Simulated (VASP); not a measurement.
# KCdF3 (P4mm) in VASP: a series of runs, part 2 of 2

VASP 6.6.1. The steps go on from the part before.

## (3) Single point, PBEsol

Contents of INCAR:

```
PREC = Accurate
ENCUT = 520
EDIFF = 1E-7
ISMEAR = 0
SIGMA = 0.05
LREAL = False
LASPH = True
NELM = 100
ALGO = Normal
ISIF = 2
LWAVE = False
LCHARG = True
GGA = PS
LELF = True
LVHAR = True
NBANDS = 29
```

Contents of KPOINTS:

```
Automatic mesh
0
Gamma
  6 6 6
```

Contents of POSCAR:

```
KCdF3
1.0
    4.3820890200      0.0000000000      0.0000000000
    0.0000000000      4.3820890200      0.0000000000
    0.0000000000      0.0000000000      4.3820890200
K Cd F
1 1 3
Direct
    0.0000000000      0.0000000000      0.0000000000
    0.4657697506      0.5000000000      0.5000000000
    0.0000000000      0.5000000000      0.5000000000
    0.5000000000      0.0000000000      0.5000000000
    0.5000000000      0.5000000000      0.0000000000
```

Potentials or basis: VASP PAW PBE potentials, release 64 (K_sv, Cd, F).

Command:

```bash
$ cat potpaw_PBE.64/K_sv/POTCAR potpaw_PBE.64/Cd/POTCAR potpaw_PBE.64/F/POTCAR > POTCAR
$ mpirun -np 1 vasp_std > vasp.out
```

OUTCAR:

```text
PREC = Accurate
   ENCUT = 520
   EDIFF = 1E-7
   ISMEAR = 0
   LREAL = False
   LASPH = True
   NELM = 100
   ISIF = 2
   GGA = PS

 ion  position               nearest neighbor table
   1  0.000  0.000  0.000-   2 3.71   2 3.71   2 3.71   2 3.71
   2  0.466  0.500  0.500-   3 2.04   4 2.20   5 2.20   5 2.20   4 2.20   3 2.34   1 3.71   1 3.71
                             1 3.71   1 3.71
   3  0.000  0.500  0.500-   2 2.04   2 2.34
   4  0.500  0.000  0.500-   2 2.20   2 2.20
   5  0.500  0.500  0.000-   2 2.20   2 2.20

  LATTYP: Found a simple cubic cell.
 ALAT       =     4.3820890200

  Lattice vectors:

 A1 = (   4.3820890200,   0.0000000000,   0.0000000000)
 A2 = (   0.0000000000,   4.3820890200,   0.0000000000)
 A3 = (   0.0000000000,   0.0000000000,   4.3820890200)

Analysis of symmetry for initial positions (statically):
=====================================================================
 Subroutine PRICEL returns:
 Original cell was already a primitive cell.

 Routine SETGRP: Setting up the symmetry group for a
 simple cubic supercell.

 Subroutine GETGRP returns: Found  8 space group operations
 (whereof  8 operations were pure point group operations)
 out of a pool of 48 trial point group operations.

The static configuration has the point symmetry C_4v.

Analysis of symmetry for dynamics (positions and initial velocities):
=====================================================================
 Subroutine PRICEL returns:
 Original cell was already a primitive cell.

 Routine SETGRP: Setting up the symmetry group for a
 simple cubic supercell.

 Subroutine GETGRP returns: Found  8 space group operations
 (whereof  8 operations were pure point group operations)
 out of a pool of 48 trial point group operations.

The dynamic configuration has the point symmetry C_4v.

 Subroutine INISYM returns: Found  8 space group operations
 (whereof  8 operations are pure point group operations),
 and found     1 'primitive' translations

----------------------------------------------------------------------------------------

                                     Primitive cell

  volume of cell :      84.1480

  direct lattice vectors                    reciprocal lattice vectors
     4.382089020  0.000000000  0.000000000     0.228201663  0.000000000  0.000000000
     0.000000000  4.382089020  0.000000000     0.000000000  0.228201663  0.000000000
     0.000000000  0.000000000  4.382089020     0.000000000  0.000000000  0.228201663

  length of vectors
     4.382089020  4.382089020  4.382089020     0.228201663  0.228201663  0.228201663

  position of ions in fractional coordinates (direct lattice)
     0.000000000  0.000000000  0.000000000
     0.465769751  0.500000000  0.500000000
     0.000000000  0.500000000  0.500000000
     0.500000000  0.000000000  0.500000000
     0.500000000  0.500000000  0.000000000

  ion indices of the primitive-cell ions
   primitive index   ion index
                 1           1
                 2           2
                 3           3
                 4           4
                 5           5

----------------------------------------------------------------------------------------
[... 27 lines left out ...]
  0.000000  0.000000  0.000000      1.000000
  0.166667  0.000000  0.000000      2.000000
  0.000000  0.166667  0.000000      4.000000
  0.333333  0.000000  0.000000      2.000000
  0.000000  0.333333  0.000000      4.000000
  0.500000  0.000000  0.000000      1.000000
[... 16 lines left out ...]
  0.166667  0.166667  0.166667      8.000000
  0.333333  0.166667  0.166667      8.000000
 [... further k-points ...]
   k-points           NKPTS =     40   k-points in BZ     NKDIM =     40   number of bands    NBANDS=     29
   number of dos      NEDOS =    301   number of ions     NIONS =      5
   total plane-waves  NPLWV =  46656
   dimension x,y,z NGX =    36 NGY =   36 NGZ =   36
   dimension x,y,z NGXF=    72 NGYF=   72 NGZF=   72
   ions per type =               1   1   3
   NGX,Y,Z   is equivalent  to a cutoff of  13.66, 13.66, 13.66 a.u.
   NGXF,Y,Z  is equivalent  to a cutoff of  27.32, 27.32, 27.32 a.u.
 SYSTEM =  unknown system
   PREC   = accura    normal or accurate (medium, high low for compatibility)
   ISTART =      0    job   : 0-new  1-cont  2-samecut
   ICHARG =      2    charge: 1-file 2-atom 10-const
   ISPIN  =      1    spin polarized calculation?
   LNONCOLLINEAR =      F non collinear calculations
   LSORBIT =      F    spin-orbit coupling
   LASPH  =      T    aspherical Exc in radial PAW
   ENCUT  =  520.0 eV  38.22 Ry    6.18 a.u.   8.15  8.15  8.15*2*pi/ulx,y,z
   NELM   =    100;   NELMIN=  2; NELMDL= -5     # of ELM steps
   EDIFF  = 0.1E-06   stopping-criterion for ELM
   LREAL  =      F    real-space projection
   EDIFFG = 0.1E-05   stopping-criterion for IOM
   NSW    =      0    number of steps for IOM
   IBRION =     -1    ionic relax: 0-MD 1-quasi-New 2-CG
   NFREE  =      0    steps in history (QN), initial steepest desc. (CG)
   ISIF   =      2    stress and relaxation
   ISYM   =      2    0-nonsym 1-usesym 2-fastsym
   POTIM  = 0.5000    time-step for ionic-motion
   TEBEG  =    0.0;   TEEND  =   0.0 temperature during run
   PSTRESS=    0.0 pullay stress
   NELECT =      42.0000    total number of electrons
   NUPDOWN=      -1.0000    fix difference up-down
   EMIN   =  10.00;   EMAX   =-10.00  energy-range for DOS
   EFERMI =   0.00;   METHOD = LEGACY
   ISMEAR =     0;   SIGMA  =   0.05  broadening in eV -4-tet -1-fermi 0-gaus
   EFERMI_NEDOS =   21; number of points for ismear=-14 and -15
   IALGO  =     38    algorithm
   IMIX   =      4    mixing-type and parameters
     AMIX     =   0.40;   BMIX     =  1.00
     AMIX_MAG =   1.60;   BMIX_MAG =  1.00
  volume/ion in A,a.u.               =      16.83       113.57
  Fermi-wavevector in a.u.,A,eV,Ry     =   1.298604  2.454006 22.944488  1.686372
  Thomas-Fermi vector in A             =   2.429922
   LORBIT       =      0    0 simple, 1 ext, 2 COOP (PROOUT), +10 PAW based schemes
   GGA     = PS    functional components
   LHFCALC =     F    Hartree Fock is set to
   AEXX    =    0.0000 exact exchange contribution
   IVDW    =     0    specifies the selected vdW correction
   LEPSILON=     F    determine dielectric tensor
   LRPA    =     F    only Hartree local field effects (RPA)
 non-spin polarized calculation
 Gauss-broadening in eV      SIGMA  =   0.05
  energy-cutoff  :      520.00
  volume of cell :       84.15
 maximum number of plane-waves:      2301
 NGX is ok and might be reduce to    36
   NGX = 17   NGY = 17   NGZ = 17

 number of electron      41.9999954 magnetization

 Free energy of the ion-electron system (eV)
  ---------------------------------------------------
  ext. energy  EPLUGINS =         0.00000000
  ---------------------------------------------------
  free energy    TOTEN  =       -20.03162248 eV

  energy without entropy =      -20.03162248  energy(sigma->0) =      -20.03162248

 E-fermi :  -1.2231     XC(G=0):  -9.2228

 val. band max:       -1.5511419341   @ k =   0.5000   0.5000   0.5000
 cond. band min:       1.3999930490   @ k =   0.0000   0.0000   0.0000
 fundamental gap:      2.9511349831
 Fermi energy:        -1.2230608295

 k-point     1 :       0.0000    0.0000    0.0000
  band No.  band energies     occupation
      1     -29.0931      2.00000
      2     -22.4794      2.00000
      3     -22.1884      2.00000
      4     -22.1010      2.00000
      5     -12.6212      2.00000
      6     -12.6212      2.00000
[... 757 lines left out ...]
     28       8.8683      0.00000
     29      10.1495      0.00000

 [... further k-points ...]

------------------------ aborting loop because EDIFF is reached ----------------------------------------

  FORCE on cell =-STRESS in cart. coord.  units (eV):
  Direction    XX          YY          ZZ          XY          YZ          ZX
  --------------------------------------------------------------------------------------
  -------------------------------------------------------------------------------------
  Total        1.8107038      0.2897130      0.2897130      0.0000000      0.0000000      0.0000000
  in kB       34.4758048      5.5161365      5.5161365      0.0000000      0.0000000      0.0000000
  external PRESSURE =      15.1693592 kB  Pullay stress =       0.0000000 kB

 VOLUME and BASIS-vectors are now :
 -----------------------------------------------------------------------------
  energy-cutoff  :      520.00
  volume of cell :       84.15
      direct lattice vectors                 reciprocal lattice vectors
     4.382089020  0.000000000  0.000000000     0.228201663  0.000000000  0.000000000
     0.000000000  4.382089020  0.000000000     0.000000000  0.228201663  0.000000000
     0.000000000  0.000000000  4.382089020     0.000000000  0.000000000  0.228201663

 POSITION                                       TOTAL-FORCE (eV/Angst)
 -----------------------------------------------------------------------------------
      0.00000      0.00000      0.00000        -0.117144     -0.000000      0.000000
      2.04104      2.19104      2.19104         1.781775      0.000000     -0.000000
      0.00000      2.19104      2.19104        -1.708603     -0.000000      0.000000
      2.19104      0.00000      2.19104         0.021986     -0.000000      0.000000
      2.19104      2.19104      0.00000         0.021986     -0.000000      0.000000
 -----------------------------------------------------------------------------------
    total drift:                                0.000121      0.000000     -0.000000

  FREE ENERGIE OF THE ION-ELECTRON SYSTEM (eV)
  ---------------------------------------------------
  free  energy   TOTEN  =       -20.0316224787 eV

  energy  without entropy=      -20.0316224787  energy(sigma->0) =      -20.03162248
```

stdout:

```text
POSCAR found type information on POSCAR K CdF
 POSCAR found :  3 types and       5 ions
 scaLAPACK will be used
 -----------------------------------------------------------------------------
|                                                                             |
|                                                                             |
|     You enforced a specific xc type in the INCAR file but a different       |
|     I HOPE YOU KNOW WHAT YOU ARE DOING!                                     |
|                                                                             |
 -----------------------------------------------------------------------------

 LDA part: xc-table for (Slater+PW92), standard interpolation
 POSCAR, INCAR and KPOINTS ok, starting setup
 FFT: planning ... GRIDC
 FFT: planning ... GRID_SOFT
 FFT: planning ... GRID
 WAVECAR not read
 entering main loop
```

Run time: 63 s. Hardware: 1 thread of Intel Xeon Platinum 8559C (Emerald Rapids), shared host; peak memory 0.26 GiB.

Results:

| Property | Result |
| --- | --- |
| Free energy | -20.0316 eV |
| Pressure | 1.5 GPa |
| Largest force | 1.782 eV/Å |
| Band gap on the k mesh | 2.95 eV, indirect (least direct gap 4.61 eV) |

Forces on the atoms (eV/Å):
```
K   -0.117  0.000  0.000
Cd   1.782  0.000  0.000
F   -1.709  0.000  0.000
F    0.022  0.000  0.000
F    0.022  0.000  0.000
```

Levels at points of the mesh, in eV from the valence-band top:
| k point | band 17 | band 18 | band 19 | band 20 | band 21 | band 22 | band 23 | band 24 | band 25 | band 26 |
| --- | --- | --- | --- | --- | --- | --- | --- | --- | --- | --- |
| (0.00, 0.00, 0.00) | -1.84 | -1.79 | -1.74 | -1.74 | -1.66 | 2.95 | 8.15 | 8.16 | 8.53 | 10.26 |
| (0.50, 0.00, 0.00) | -1.82 | -1.82 | -1.65 | -1.65 | -1.63 | 5.49 | 6.84 | 8.88 | 9.93 | 9.93 |
| (0.00, 0.50, 0.00) | -1.83 | -1.78 | -1.70 | -1.62 | -1.62 | 5.49 | 6.84 | 8.90 | 9.91 | 9.94 |
| (0.50, 0.50, 0.00) | -2.02 | -1.71 | -1.67 | -1.47 | 0.00 | 6.86 | 8.50 | 8.58 | 8.84 | 10.37 |
| (0.00, 0.50, 0.50) | -2.04 | -1.68 | -1.68 | -1.41 | -0.03 | 6.86 | 8.53 | 8.53 | 8.82 | 10.42 |
| (0.50, 0.50, 0.50) | -1.46 | -1.46 | -1.40 | -0.03 | 0.00 | 7.62 | 7.62 | 7.65 | 8.76 | 10.17 |

Caveat: the cell differs from its parent crystal (all Cd atoms moved +0.150 Å, as atom 2 towards its neighbour atom 3 (F) at 2.191 Å); the PAW data sets were made with another functional, which shifts forces and pressure a little. A k mesh can miss the band edges.
